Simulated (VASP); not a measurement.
# CoReB (Pnma) in VASP: single point with r2SCAN

Aim: the single point of CoReB with r2SCAN.

Everything below comes from runs of VASP 6.6.1. Logs are shortened: lines on timing, memory, paths and dates and some standing lists are left out, and cuts for length are marked.

**1. The cell of the first run**

Symmetry: Pnma, No. 62, orthorhombic system. Conventional cell: a = 5.636 Å, b = 3.214 Å, c = 6.540 Å, α = 90.00°, β = 90.00°, γ = 90.00°. Within 3.0 Å of Re (site symmetry m) lie 5 B at 2.31 to 2.41 Å and 6 Co at 2.51 to 2.65 Å and 4 Re at 2.86 to 2.96 Å. Co (site symmetry m) has 4 B at 2.07 to 2.18 Å and 2 Co at 2.40 Å and 6 Re at 2.51 to 2.65 Å within 2.7 Å. Within 2.7 Å of B (site symmetry m) lie 4 Co at 2.07 to 2.18 Å and 5 Re at 2.31 to 2.41 Å.

**2. Single point, r2SCAN**

Input file POSCAR:

```
CoReB
1.0
    5.6357230000      0.0000000000      0.0000000000
    0.0000000000      3.2139980000      0.0000000000
    0.0000000000      0.0000000000      6.5397540000
Re Co B
4 4 4
Direct
    0.0210000000      0.2500000000      0.1800000000
    0.4790000000      0.7500000000      0.6800000000
    0.5210000000      0.2500000000      0.3200000000
    0.9790000000      0.7500000000      0.8200000000
    0.1420000000      0.2500000000      0.5610000000
    0.3580000000      0.7500000000      0.0610000000
    0.6420000000      0.2500000000      0.9390000000
    0.8580000000      0.7500000000      0.4390000000
    0.7650000000      0.2500000000      0.6230000000
    0.7350000000      0.7500000000      0.1230000000
    0.2650000000      0.2500000000      0.8770000000
    0.2350000000      0.7500000000      0.3770000000
```

Input file INCAR.step1:

```
SYSTEM = CoReB
PREC = Accurate
ENCUT = 520
ISMEAR = -1
SIGMA = 0.1
LREAL = .FALSE.
LASPH = .TRUE.
NELM = 100
NBANDS = 50
GGA = PE
ALGO = Normal
EDIFF = 1E-4
LWAVE = .TRUE.
LCHARG = .FALSE.
```

Input file INCAR.step2:

```
SYSTEM = CoReB
PREC = Accurate
ENCUT = 520
EDIFF = 1E-6
ISMEAR = -1
SIGMA = 0.1
LREAL = .FALSE.
LASPH = .TRUE.
NELM = 100
ALGO = Normal
ISIF = 2
LWAVE = .FALSE.
LCHARG = .FALSE.
METAGGA = R2SCAN
LMIXTAU = .TRUE.
NBANDS = 50
ISTART = 1
```

Input file KPOINTS:

```
regular mesh
0
G
  5 9 5
  0 0 0
```

Potentials or basis: VASP PAW PBE potentials, release 64 (Re, Co, B).

Launch:

```bash
> cat potpaw_PBE.64/Re/POTCAR potpaw_PBE.64/Co/POTCAR potpaw_PBE.64/B/POTCAR > POTCAR
> cp INCAR.step1 INCAR
> mpirun -np 1 vasp_std > vasp.out
> cp INCAR.step2 INCAR
> mpirun -np 1 vasp_std > vasp.out
```

OUTCAR:

```text
SYSTEM = CoReB
   PREC = Accurate
   ENCUT = 520
   EDIFF = 1E-6
   ISMEAR = -1
   LREAL = .FALSE.
   LASPH = .TRUE.
   NELM = 100
   ISIF = 2
   METAGGA = R2SCAN
   ISTART = 1

 ion  position               nearest neighbor table
   1  0.021  0.250  0.180-  10 2.31  10 2.31  12 2.39  12 2.39  11 2.41   8 2.51   8 2.51   5 2.58
                             6 2.61   6 2.61   7 2.65   4 2.86   4 2.86   3 2.96   3 2.96
   2  0.479  0.750  0.680-   9 2.31   9 2.31  11 2.39  11 2.39  12 2.41   7 2.51   7 2.51   6 2.58
                             5 2.61   5 2.61   8 2.65   3 2.86   3 2.86   4 2.96   4 2.96
   3  0.521  0.250  0.320-  12 2.31  12 2.31  10 2.39  10 2.39   9 2.41   6 2.51   6 2.51   7 2.58
                             8 2.61   8 2.61   5 2.65   2 2.86   2 2.86   1 2.96   1 2.96
   4  0.979  0.750  0.820-  11 2.31  11 2.31   9 2.39   9 2.39  10 2.41   5 2.51   5 2.51   8 2.58
                             7 2.61   7 2.61   6 2.65   1 2.86   1 2.86   2 2.96   2 2.96
   5  0.142  0.250  0.561-  12 2.07  12 2.07   9 2.16  11 2.18   8 2.40   8 2.40   4 2.51   4 2.51
                             1 2.58   2 2.61   2 2.61   3 2.65
   6  0.358  0.750  0.061-  11 2.07  11 2.07  10 2.16  12 2.18   7 2.40   7 2.40   3 2.51   3 2.51
                             2 2.58   1 2.61   1 2.61   4 2.65
   7  0.642  0.250  0.939-  10 2.07  10 2.07  11 2.16   9 2.18   6 2.40   6 2.40   2 2.51   2 2.51
                             3 2.58   4 2.61   4 2.61   1 2.65
   8  0.858  0.750  0.439-   9 2.07   9 2.07  12 2.16  10 2.18   5 2.40   5 2.40   1 2.51   1 2.51
                             4 2.58   3 2.61   3 2.61   2 2.65
   9  0.765  0.250  0.623-   8 2.07   8 2.07   5 2.16   7 2.18   2 2.31   2 2.31   4 2.39   4 2.39
                             3 2.41
  10  0.735  0.750  0.123-   7 2.07   7 2.07   6 2.16   8 2.18   1 2.31   1 2.31   3 2.39   3 2.39
                             4 2.41
  11  0.265  0.250  0.877-   6 2.07   6 2.07   7 2.16   5 2.18   4 2.31   4 2.31   2 2.39   2 2.39
                             1 2.41
  12  0.235  0.750  0.377-   5 2.07   5 2.07   8 2.16   6 2.18   3 2.31   3 2.31   1 2.39   1 2.39
                             2 2.41

  LATTYP: Found a simple orthorhombic cell.
 ALAT       =     3.2139980000
 B/A-ratio  =     1.7534930016
 C/A-ratio  =     2.0347722681

  Lattice vectors:

 A1 = (   0.0000000000,  -3.2139980000,   0.0000000000)
 A2 = (   5.6357230000,   0.0000000000,   0.0000000000)
 A3 = (   0.0000000000,   0.0000000000,   6.5397540000)

Analysis of symmetry for initial positions (statically):
=====================================================================
 Subroutine PRICEL returns:
 Original cell was already a primitive cell.

 Routine SETGRP: Setting up the symmetry group for a
 simple orthorhombic supercell.

 Subroutine GETGRP returns: Found  8 space group operations
 (whereof  2 operations were pure point group operations)
 out of a pool of  8 trial point group operations.

The static configuration has the point symmetry S_2 .
 The point group associated with its full space group is D_2h.

Analysis of symmetry for dynamics (positions and initial velocities):
=====================================================================
 Subroutine PRICEL returns:
 Original cell was already a primitive cell.

 Routine SETGRP: Setting up the symmetry group for a
 simple orthorhombic supercell.

 Subroutine GETGRP returns: Found  8 space group operations
 (whereof  2 operations were pure point group operations)
 out of a pool of  8 trial point group operations.

The dynamic configuration has the point symmetry S_2 .
 The point group associated with its full space group is D_2h.

 Subroutine INISYM returns: Found  8 space group operations
 (whereof  2 operations are pure point group operations),
 and found     1 'primitive' translations

----------------------------------------------------------------------------------------

                                     Primitive cell

  volume of cell :     118.4559

  direct lattice vectors                    reciprocal lattice vectors
     5.635723000  0.000000000  0.000000000     0.177439523  0.000000000  0.000000000
     0.000000000  3.213998000  0.000000000     0.000000000  0.311138962  0.000000000
     0.000000000  0.000000000  6.539754000     0.000000000  0.000000000  0.152910950

  length of vectors
     5.635723000  3.213998000  6.539754000     0.177439523  0.311138962  0.152910950

  position of ions in fractional coordinates (direct lattice)
     0.021000000  0.250000000  0.180000000
[... 40 lines left out ...]
     0.000000000  0.000000000  0.030582190     0.000000000  0.000000000  0.200000000

  Length of vectors
     0.035487905  0.034570996  0.030582190

  Shift w.r.t. Gamma in fractional coordinates (k-lattice)
     0.000000000  0.000000000  0.000000000

 Subroutine IBZKPT returns following result:
 ===========================================

 Found     45 irreducible k-points:

 Following reciprocal coordinates:
            Coordinates               Weight
  0.000000  0.000000  0.000000      1.000000
  0.200000  0.000000  0.000000      2.000000
  0.400000  0.000000  0.000000      2.000000
  0.000000  0.111111  0.000000      2.000000
  0.200000  0.111111  0.000000      4.000000
  0.400000  0.111111  0.000000      4.000000
[... 16 lines left out ...]
  0.200000  0.222222  0.200000      8.000000
  0.400000  0.222222  0.200000      8.000000
 [... further k-points ...]
   k-points           NKPTS =     45   k-points in BZ     NKDIM =     45   number of bands    NBANDS=     50
   number of dos      NEDOS =    301   number of ions     NIONS =     12
   total plane-waves  NPLWV =  50400
   dimension x,y,z NGX =    42 NGY =   24 NGZ =   50
   dimension x,y,z NGXF=    84 NGYF=   48 NGZF=  100
   ions per type =               4   4   4
   NGX,Y,Z   is equivalent  to a cutoff of  12.39, 12.41, 12.71 a.u.
   NGXF,Y,Z  is equivalent  to a cutoff of  24.78, 24.83, 25.42 a.u.
 SYSTEM =  CoReB
   PREC   = accura    normal or accurate (medium, high low for compatibility)
   ISTART =      1    job   : 0-new  1-cont  2-samecut
   ICHARG =      0    charge: 1-file 2-atom 10-const
   ISPIN  =      1    spin polarized calculation?
   LNONCOLLINEAR =      F non collinear calculations
   LSORBIT =      F    spin-orbit coupling
   LASPH  =      T    aspherical Exc in radial PAW
   ENCUT  =  520.0 eV  38.22 Ry    6.18 a.u.  10.48  5.98 12.16*2*pi/ulx,y,z
   NELM   =    100;   NELMIN=  2; NELMDL=  0     # of ELM steps
   EDIFF  = 0.1E-05   stopping-criterion for ELM
   LREAL  =      F    real-space projection
   EDIFFG = 0.1E-04   stopping-criterion for IOM
   NSW    =      0    number of steps for IOM
   IBRION =     -1    ionic relax: 0-MD 1-quasi-New 2-CG
   NFREE  =      0    steps in history (QN), initial steepest desc. (CG)
   ISIF   =      2    stress and relaxation
   ISYM   =      2    0-nonsym 1-usesym 2-fastsym
   POTIM  = 0.5000    time-step for ionic-motion
   TEBEG  =    0.0;   TEEND  =   0.0 temperature during run
   PSTRESS=    0.0 pullay stress
   NELECT =      76.0000    total number of electrons
   NUPDOWN=      -1.0000    fix difference up-down
   EMIN   =  10.00;   EMAX   =-10.00  energy-range for DOS
   EFERMI =   0.00;   METHOD = LEGACY
   ISMEAR =    -1;   SIGMA  =   0.10  broadening in eV -4-tet -1-fermi 0-gaus
   EFERMI_NEDOS =   21; number of points for ismear=-14 and -15
   IALGO  =     38    algorithm
   IMIX   =      4    mixing-type and parameters
     AMIX     =   0.40;   BMIX     =  1.00
     AMIX_MAG =   1.60;   BMIX_MAG =  1.00
  volume/ion in A,a.u.               =       9.87        66.61
  Fermi-wavevector in a.u.,A,eV,Ry     =   1.411975  2.668247 27.125590  1.993675
  Thomas-Fermi vector in A             =   2.533772
   LORBIT       =      0    0 simple, 1 ext, 2 COOP (PROOUT), +10 PAW based schemes
   METAGGA = R2SCAN    functional components
   LHFCALC =     F    Hartree Fock is set to
   AEXX    =    0.0000 exact exchange contribution
   IVDW    =     0    specifies the selected vdW correction
   LEPSILON=     F    determine dielectric tensor
   LRPA    =     F    only Hartree local field effects (RPA)
 non-spin polarized calculation
  energy-cutoff  :      520.00
  volume of cell :      118.46
 maximum number of plane-waves:      3219
 NGX is ok and might be reduce to    42
   NGX = 21   NGY = 11   NGZ = 25

 number of electron      75.9999992 magnetization

 Free energy of the ion-electron system (eV)
  ---------------------------------------------------
  ext. energy  EPLUGINS =         0.00000000
  ---------------------------------------------------
  free energy    TOTEN  =      -294.49880476 eV

  energy without entropy =     -294.21660351  energy(sigma->0) =     -294.35770413

 E-fermi :  10.1432     XC(G=0): -15.1038

 val. band max:       10.1411467398   @ k =   0.2000   0.2222   0.0000
 cond. band min:      10.1560047960   @ k =   0.0000   0.0000   0.0000
 fundamental gap:      0.0148580562
 Fermi energy:        10.1431680504

 k-point     1 :       0.0000    0.0000    0.0000
  band No.  band energies     occupation
      1      -3.3033      2.00000
      2      -0.7367      2.00000
      3       0.3440      2.00000
      4       0.8662      2.00000
      5       1.4442      2.00000
      6       2.1554      2.00000
[... 1261 lines left out ...]
     49      14.0186      0.00000
     50      14.4172      0.00000

 [... further k-points ...]

------------------------ aborting loop because EDIFF is reached ----------------------------------------

  FORCE on cell =-STRESS in cart. coord.  units (eV):
  Direction    XX          YY          ZZ          XY          YZ          ZX
  --------------------------------------------------------------------------------------
  -------------------------------------------------------------------------------------
  Total       -3.9411220      0.5559331     -1.1749302      0.0000000      0.0000000      0.0000000
  in kB      -53.3057191      7.5192837    -15.8915397      0.0000000      0.0000000      0.0000000
  external PRESSURE =     -20.5593250 kB  Pullay stress =       0.0000000 kB

 VOLUME and BASIS-vectors are now :
 -----------------------------------------------------------------------------
  energy-cutoff  :      520.00
  volume of cell :      118.46
      direct lattice vectors                 reciprocal lattice vectors
     5.635723000  0.000000000  0.000000000     0.177439523  0.000000000  0.000000000
     0.000000000  3.213998000  0.000000000     0.000000000  0.311138962  0.000000000
     0.000000000  0.000000000  6.539754000     0.000000000  0.000000000  0.152910950

 POSITION                                       TOTAL-FORCE (eV/Angst)
 -----------------------------------------------------------------------------------
      0.11835      0.80350      1.17716         0.628941     -0.000000     -1.085408
      2.69951      2.41050      4.44703        -0.628941     -0.000000     -1.085408
      2.93621      0.80350      2.09272         0.628941     -0.000000      1.085408
      5.51737      2.41050      5.36260        -0.628941      0.000000      1.085408
      0.80027      0.80350      3.66880         0.527176      0.000000     -0.711890
      2.01759      2.41050      0.39892        -0.527176      0.000000     -0.711890
      3.61813      0.80350      6.14083         0.527176     -0.000000      0.711890
      4.83545      2.41050      2.87095        -0.527176     -0.000000      0.711890
      4.31133      0.80350      4.07427         0.099318      0.000000     -0.114086
      4.14226      2.41050      0.80439        -0.099318     -0.000000     -0.114086
      1.49347      0.80350      5.73536         0.099318     -0.000000      0.114086
      1.32439      2.41050      2.46549        -0.099318     -0.000000      0.114086
 -----------------------------------------------------------------------------------
    total drift:                               -0.000000     -0.000000      0.000000

  FREE ENERGIE OF THE ION-ELECTRON SYSTEM (eV)
  ---------------------------------------------------
  free  energy   TOTEN  =      -294.4988047582 eV

  energy  without entropy=     -294.2166035060  energy(sigma->0) =     -294.35770413
```

Run time: 31 min. Hardware: 1 thread of Oxide Virtual Turin-like, shared host; peak memory 0.35 GiB.

What came out:

| Item | Value |
| --- | --- |
| Free energy | -294.4988 eV |
| Pressure | -2.1 GPa |
| Largest force | 1.254 eV/Å |
| Band gap on the k mesh | zero (bands 38 and 39 overlap by 0.48 eV) |

Forces in eV/Å, atoms in the order of the input:
```
Re   0.629  0.000 -1.085
Re  -0.629  0.000 -1.085
Re   0.629  0.000  1.085
Re  -0.629  0.000  1.085
Co   0.527  0.000 -0.712
Co  -0.527  0.000 -0.712
Co   0.527  0.000  0.712
Co  -0.527  0.000  0.712
B    0.099  0.000 -0.114
B   -0.099  0.000 -0.114
B    0.099  0.000  0.114
B   -0.099  0.000  0.114
```

Stress tensor (GPa, compression positive):
```
-5.33  0.00  0.00
 0.00  0.75  0.00
 0.00  0.00 -1.59
```

Caveat: the stress differs along the axes, from -5 to 1 GPa; the PAW data sets were made with another functional, which shifts forces and pressure a little; spin-orbit coupling is left out, which moves the levels of the heavy elements; the run has no spin polarisation. Spin polarisation is off, so any magnetic state and its effect on volume and gap are missing.
